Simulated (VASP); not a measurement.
# Ba4LaTiNb3O15 (P3m1) in VASP: electric field gradients with r2SCAN

Aim: the electric field gradients of Ba4LaTiNb3O15 with r2SCAN.

Program: VASP 6.6.1. These are calculated values, not measurements. Logs are shortened: lines on timing, memory, paths and dates and some standing lists are left out, and cuts for length are marked.

### 1 The cell of the first run

Symmetry: P3m1, No. 156, trigonal system. Conventional cell: a = 5.811 Å, b = 5.811 Å, c = 11.847 Å, α = 90.00°, β = 90.00°, γ = 120.00°. Within 3.8 Å of Ba (site symmetry 3m) lie 12 O at 2.77 to 3.21 Å and 3 Nb at 3.63 Å and 1 Ti at 3.79 Å and 3 Ba at 3.79 Å. Ba (site symmetry 3m) has 12 O at 2.86 to 3.23 Å and 4 Nb at 3.60 to 3.87 Å and 3 Ba at 3.79 Å within 3.9 Å. Ba (site symmetry 3m) has 12 O at 2.83 to 2.91 Å and 5 Nb at 3.56 to 3.77 Å and 3 Ti at 3.57 Å within 3.8 Å. Within 3.7 Å of Ba (site symmetry 3m) lie 12 O at 2.76 to 3.05 Å and 6 Nb at 3.59 to 3.60 Å and 1 Ti at 3.68 Å. Within 3.3 Å of La (site symmetry 3m) lie 12 O at 2.52 to 2.95 Å. Within 2.6 Å of Ti (site symmetry 3m) lie 6 O at 1.95 to 2.06 Å. Nb (site symmetry 3m) has 6 O at 1.88 to 2.25 Å within 2.5 Å. Nb (site symmetry 3m) has 6 O at 1.91 to 2.18 Å within 2.5 Å.

### 2 Electric field gradients, r2SCAN

The input, POSCAR:

```
Ba4LaTiNb3O15
1.0
    5.8111965522      0.0000000000      0.0000000000
   -2.9055982761      5.0326438406      0.0000000000
    0.0000000000      0.0000000000     11.8467600000
Ba La Ti Nb O
4 1 1 3 15
Direct
    0.6666666667      0.3333333333      0.4253160000
    0.0000000000      0.0000000000      0.5748040000
    0.3333333333      0.6666666667      0.0020560000
    0.6666666667      0.3333333333      0.7949690000
    0.0000000000      0.0000000000      0.2140090000
    0.6666666667      0.3333333333      0.1057230000
    0.3333333333      0.6666666667      0.6839810000
    0.3333333333      0.6666666667      0.3074100000
    0.0000000000      0.0000000000      0.9018270000
    0.0027080000      0.5013540000      0.6103920000
    0.4986460000      0.5013540000      0.6103920000
    0.4986460000      0.9972920000      0.6103920000
    0.6759100000      0.8379550000      0.3763220000
    0.1620450000      0.8379550000      0.3763220000
    0.1620450000      0.3240900000      0.3763220000
    0.9945580000      0.4972790000      0.1929250000
    0.5027210000      0.4972790000      0.1929250000
    0.5027210000      0.0054420000      0.1929250000
    0.6706640000      0.8353320000      0.8089080000
    0.1646680000      0.8353320000      0.8089080000
    0.1646680000      0.3293360000      0.8089080000
    0.8358580000      0.1641420000      0.0080860000
    0.8358580000      0.6717160000      0.0080860000
    0.3282840000      0.1641420000      0.0080860000
```

The input, INCAR.step1:

```
SYSTEM = Ba4LaTiNb3O15
ALGO = Normal ; EDIFF = 1E-4
ENCUT = 520 ; GGA = PE
ISMEAR = -1 ; LASPH = .TRUE.
LCHARG = .FALSE. ; LREAL = Auto
LWAVE = .TRUE. ; NBANDS = 114
NELM = 100 ; PREC = Accurate
SIGMA = 0.02
```

The input, INCAR.step2:

```
SYSTEM = Ba4LaTiNb3O15
ALGO = Normal ; EDIFF = 1E-8
ENCUT = 520 ; ISIF = 2
ISMEAR = -1 ; ISTART = 1
LASPH = .TRUE. ; LCHARG = .FALSE.
LEFG = .TRUE. ; LMIXTAU = .TRUE.
LREAL = Auto ; LWAVE = .FALSE.
METAGGA = R2SCAN ; NBANDS = 114
NELM = 100 ; PREC = Accurate
SIGMA = 0.02
```

The input, KPOINTS:

```
k-points
0
G
  5 5 2
  0 0 0
```

Potentials or basis: VASP PAW PBE potentials, release 64 (Ba_sv, La, Ti_sv, Nb_sv, O).

Command:

```bash
> cat potpaw_PBE.64/Ba_sv/POTCAR potpaw_PBE.64/La/POTCAR potpaw_PBE.64/Ti_sv/POTCAR potpaw_PBE.64/Nb_sv/POTCAR potpaw_PBE.64/O/POTCAR > POTCAR
> cp INCAR.step1 INCAR
> mpirun -np 1 vasp_std > vasp.out
> cp INCAR.step2 INCAR
> mpirun -np 1 vasp_std > vasp.out
```

OUTCAR:

```text
SYSTEM = Ba4LaTiNb3O15
   EDIFF = 1E-8
   ENCUT = 520
   ISIF = 2
   ISMEAR = -1
   ISTART = 1
   LASPH = .TRUE.
   LREAL = Auto
   METAGGA = R2SCAN
   NELM = 100
   PREC = Accurate

 ion  position               nearest neighbor table
   1  0.667  0.333  0.425-  10 2.77  12 2.77  11 2.77  15 2.96  13 2.96  14 2.96  14 2.96  15 2.96
                            13 2.96  16 3.21  18 3.21  17 3.21   8 3.63   8 3.63   8 3.63   6 3.79
   2  0.000  0.000  0.575-  13 2.86  14 2.86  15 2.86  12 2.94  12 2.94  11 2.94  10 2.94  11 2.94
                            10 2.94  19 3.23  20 3.23  21 3.23   7 3.60   7 3.60   7 3.60   1 3.79
   3  0.333  0.667  0.002-  16 2.83  18 2.83  17 2.83  20 2.85  19 2.85  21 2.85  23 2.91  24 2.91
                            22 2.91  22 2.91  23 2.91  24 2.91   9 3.56   9 3.56   9 3.56   6 3.57
   4  0.667  0.333  0.795-  10 2.76  12 2.76  11 2.76  21 2.91  19 2.91  20 2.91  20 2.91  21 2.91
                            19 2.91  22 3.05  24 3.05  23 3.05   9 3.59   9 3.59   9 3.59   7 3.60
   5  0.000  0.000  0.214-  13 2.52  14 2.52  15 2.52   1 4.19   1 4.19   1 4.19   3 4.19   3 4.19
                             3 4.19
   6  0.667  0.333  0.106-  16 1.95  18 1.95  17 1.95  22 2.06  24 2.06  23 2.06   3 3.57   3 3.57
                             3 3.57   4 3.68   1 3.79
   7  0.333  0.667  0.684-  10 1.88  12 1.88  11 1.88  20 2.25  19 2.25  21 2.25   2 3.60   2 3.60
                             2 3.60   4 3.60   4 3.60   4 3.60   3 3.77
   8  0.333  0.667  0.307-  14 1.91  13 1.91  15 1.91  16 2.18  18 2.18  17 2.18   3 3.62   1 3.63
                             1 3.63   1 3.63
   9  0.000  0.000  0.902-  19 1.99  20 1.99  21 1.99  22 2.08  24 2.08  23 2.08   3 3.56   3 3.56
                             3 3.56   4 3.59   4 3.59   4 3.59   2 3.87
  10  0.003  0.501  0.610-   7 1.88   4 2.76   1 2.77   2 2.94   2 2.94
  11  0.499  0.501  0.610-   7 1.88   4 2.76   1 2.77   2 2.94   2 2.94
  12  0.499  0.997  0.610-   7 1.88   4 2.76   1 2.77   2 2.94   2 2.94
  13  0.676  0.838  0.376-   8 1.91   5 2.52   2 2.86   1 2.96   1 2.96
  14  0.162  0.838  0.376-   8 1.91   5 2.52   2 2.86   1 2.96   1 2.96
  15  0.162  0.324  0.376-   8 1.91   5 2.52   2 2.86   1 2.96   1 2.96
  16  0.995  0.497  0.193-   6 1.95   8 2.18   3 2.83   1 3.21
  17  0.503  0.497  0.193-   6 1.95   8 2.18   3 2.83   1 3.21
  18  0.503  0.005  0.193-   6 1.95   8 2.18   3 2.83   1 3.21
  19  0.671  0.835  0.809-   9 1.99   7 2.25   3 2.85   4 2.91   4 2.91   2 3.23
  20  0.165  0.835  0.809-   9 1.99   7 2.25   3 2.85   4 2.91   4 2.91   2 3.23
  21  0.165  0.329  0.809-   9 1.99   7 2.25   3 2.85   4 2.91   4 2.91   2 3.23
  22  0.836  0.164  0.008-   6 2.06   9 2.08   3 2.91   3 2.91   4 3.05
  23  0.836  0.672  0.008-   6 2.06   9 2.08   3 2.91   3 2.91   4 3.05
  24  0.328  0.164  0.008-   6 2.06   9 2.08   3 2.91   3 2.91   4 3.05

  LATTYP: Found a hexagonal cell.
 ALAT       =     5.8111965522
 C/A-ratio  =     2.0386094144

  Lattice vectors:
[... 1333 lines left out ...]
  in kB      -59.6492765    -59.6492765    -51.9456003     -0.0000000     -0.0000000      0.0000000
  external PRESSURE =     -57.0813844 kB  Pullay stress =       0.0000000 kB

 VOLUME and BASIS-vectors are now :
 -----------------------------------------------------------------------------
  energy-cutoff  :      520.00
  volume of cell :      346.47
      direct lattice vectors                 reciprocal lattice vectors
     5.811196552  0.000000000  0.000000000     0.172081600  0.099351358  0.000000000
    -2.905598276  5.032643841  0.000000000     0.000000000  0.198702716  0.000000000
     0.000000000  0.000000000 11.846760000     0.000000000  0.000000000  0.084411265

 POSITION                                       TOTAL-FORCE (eV/Angst)
 -----------------------------------------------------------------------------------
      2.90560      1.67755      5.03862        -0.000000     -0.000000     -0.013479
      0.00000      0.00000      6.80957        -0.000000     -0.000000     -0.050622
     -0.00000      3.35510      0.02436        -0.000000     -0.000000     -0.037338
      2.90560      1.67755      9.41781        -0.000000     -0.000000     -0.092117
      0.00000      0.00000      2.53531        -0.000000     -0.000000      0.119666
      2.90560      1.67755      1.25248        -0.000000     -0.000000      0.026134
[... 16 lines left out ...]
      2.90560      3.38051      0.09579        -0.000000      0.247532     -0.246771
      1.43079      0.82607      0.09579        -0.214369     -0.123766     -0.246771
 -----------------------------------------------------------------------------------
    total drift:                                0.000001     -0.000000     -0.022640

  FREE ENERGIE OF THE ION-ELECTRON SYSTEM (eV)
  ---------------------------------------------------
  free  energy   TOTEN  =      -391.4366602742 eV

  energy  without entropy=     -391.4366602742  energy(sigma->0) =     -391.43666027

 Electric field gradients (V/A^2)
---------------------------------------------------------------------
 ion       V_xx      V_yy      V_zz      V_xy      V_xz      V_yz
---------------------------------------------------------------------
   1      10.583    10.583   -21.167    -0.000    -0.000     0.000
   2     -15.537   -15.537    31.075    -0.000    -0.000     0.000
   3      10.549    10.548   -21.097    -0.001     0.000    -0.000
   4       8.564     8.563   -17.127    -0.000    -0.000     0.000
   5      49.073    49.073   -98.146     0.000     0.000    -0.000
   6      -8.961    -8.960    17.921     0.001     0.000    -0.000
[... 16 lines left out ...]
  23     -19.901    19.160     0.741     0.001     0.000    -7.744
  24       9.395   -10.135     0.741    16.914     6.707     3.872
---------------------------------------------------------------------

 Electric field gradients after diagonalization (V/A^2)
 (convention: |V_zz| > |V_xx| > |V_yy|)
----------------------------------------------------------------------
 ion       V_xx      V_yy      V_zz     asymmetry (V_yy - V_xx)/ V_zz
----------------------------------------------------------------------
   1      10.583    10.583   -21.167       0.000
   2     -15.538   -15.537    31.075       0.000
   3      10.549    10.548   -21.097       0.000
   4       8.564     8.563   -17.127       0.000
   5      49.073    49.073   -98.146       0.000
   6      -8.961    -8.959    17.921       0.000
[... 16 lines left out ...]
  23     -19.901    -2.083    21.984       0.811
  24     -19.901    -2.083    21.984       0.811
----------------------------------------------------------------------

           NMR quadrupolar parameters

 Cq : quadrupolar parameter    Cq=e*Q*V_zz/h
 eta: asymmetry parameters     (V_yy - V_xx)/ V_zz
 Q  : nuclear electric quadrupole moment in mb (millibarn)
----------------------------------------------------------------------
 ion       Cq(MHz)       eta       Q (mb)
----------------------------------------------------------------------
   1      -0.051       0.000       1.000
   2       0.075       0.000       1.000
   3      -0.051       0.000       1.000
   4      -0.041       0.000       1.000
   5      -0.237       0.000       1.000
   6       0.043       0.000       1.000
[... 16 lines left out ...]
  23       0.053       0.811       1.000
  24       0.053       0.811       1.000
----------------------------------------------------------------------
```

OSZICAR.step1:

```text
N       E                     dE             d eps       ncg     rms          rms(c)
DAV:   1     0.271314493636E+04    0.27131E+04   -0.91405E+04  2624   0.197E+03
DAV:   2     0.339875788933E+03   -0.23733E+04   -0.22045E+04  2488   0.586E+02
DAV:   3    -0.188329164785E+03   -0.52820E+03   -0.49388E+03  3340   0.252E+02
DAV:   4    -0.236698937414E+03   -0.48370E+02   -0.47945E+02  3330   0.840E+01
DAV:   5    -0.240289321302E+03   -0.35904E+01   -0.35845E+01  4344   0.238E+01    0.425E+01
DAV:   6    -0.196920395568E+03    0.43369E+02   -0.30779E+02  3312   0.585E+01    0.193E+01
DAV:   7    -0.197365668095E+03   -0.44527E+00   -0.43846E+01  3632   0.252E+01    0.962E+00
DAV:   8    -0.197533574858E+03   -0.16791E+00   -0.66178E+00  3800   0.112E+01    0.544E+00
DAV:   9    -0.197383961479E+03    0.14961E+00   -0.19058E+00  3576   0.569E+00    0.229E+00
DAV:  10    -0.197422742517E+03   -0.38781E-01   -0.33658E-01  3760   0.228E+00    0.869E-01
DAV:  11    -0.197419935907E+03    0.28066E-02   -0.51930E-02  3680   0.109E+00    0.371E-01
DAV:  12    -0.197421364518E+03   -0.14286E-02   -0.12299E-02  3400   0.465E-01    0.119E-01
DAV:  13    -0.197421539838E+03   -0.17532E-03   -0.16550E-03  3664   0.173E-01    0.665E-02
DAV:  14    -0.197421597366E+03   -0.57528E-04   -0.18380E-04  1704   0.745E-02
   1 F= -.19742160E+03 E0= -.19742160E+03  d E =-.191130E-10
```

Wall time 59 min (1 thread of AMD EPYC 9R45 (Zen 5), shared host); peak memory 0.7 GiB.

Results:

| Property | Result |
| --- | --- |
| Free energy | -391.4367 eV |
| Pressure | -5.7 GPa |
| Largest force | 1.032 eV/Å |
| Band gap on the k mesh | 2.88 eV (least direct gap 2.91 eV) |
| Largest electric field gradient by atom | Ba -21.2, +31.1, -21.1, -17.1; La -98.1; Ti +17.9; Nb +48.8, +107.6, +0.9; O -20.7, -15.2, -15.3, -26.4, +18.4, +22.0 (each value once) V/Å² |

Forces on the atoms (eV/Å):
```
Ba   0.000  0.000 -0.013
Ba   0.000  0.000 -0.051
Ba   0.000  0.000 -0.037
Ba   0.000  0.000 -0.092
La   0.000  0.000  0.120
Ti   0.000  0.000  0.026
Nb   0.000  0.000 -0.838
Nb   0.000  0.000  0.561
Nb   0.000  0.000 -0.203
O    0.796  0.459  0.469
O   -0.796  0.459  0.469
O    0.000 -0.919  0.469
O   -0.756 -0.436 -0.427
O    0.756 -0.436 -0.427
O    0.000  0.872 -0.427
O    0.078  0.045  0.118
O   -0.078  0.045  0.118
O    0.000 -0.090  0.118
O    0.336  0.194  0.264
O   -0.336  0.194  0.264
O    0.000 -0.388  0.264
O    0.214 -0.124 -0.247
O    0.000  0.248 -0.247
O   -0.214 -0.124 -0.247
```

Electric field gradients, principal values (V/Å²):
```csv
atom,least,middle,greatest (by size)
1 Ba,10.583,10.583,-21.167
2 Ba,-15.537,-15.538,31.075
3 Ba,10.548,10.549,-21.097
4 Ba,8.563,8.564,-17.127
5 La,49.073,49.073,-98.146
6 Ti,-8.959,-8.961,17.921
7 Nb,-24.423,-24.424,48.847
8 Nb,-53.796,-53.797,107.593
9 Nb,-0.474,-0.475,0.950
10 O,9.830,10.891,-20.721
11 O,9.830,10.892,-20.722
12 O,9.830,10.891,-20.721
13 O,1.669,13.580,-15.250
14 O,1.671,13.581,-15.251
15 O,1.669,13.580,-15.250
16 O,4.062,22.376,-26.438
17 O,4.063,22.375,-26.438
18 O,4.062,22.376,-26.438
19 O,-8.770,-9.581,18.351
20 O,-8.770,-9.581,18.351
21 O,-8.770,-9.581,18.351
22 O,-2.083,-19.901,21.983
23 O,-2.083,-19.901,21.984
24 O,-2.083,-19.901,21.984
```

Caveat: the cell stands under tension; without QUAD_EFG the Cq values of the log hold for a quadrupole moment of 1 mb, not for the nuclei; the PAW data sets were made with another functional, which shifts forces and pressure a little; spin-orbit coupling is left out, which moves the levels of the heavy elements; an odd mesh through Γ misses points on the zone boundary, where band edges can lie.
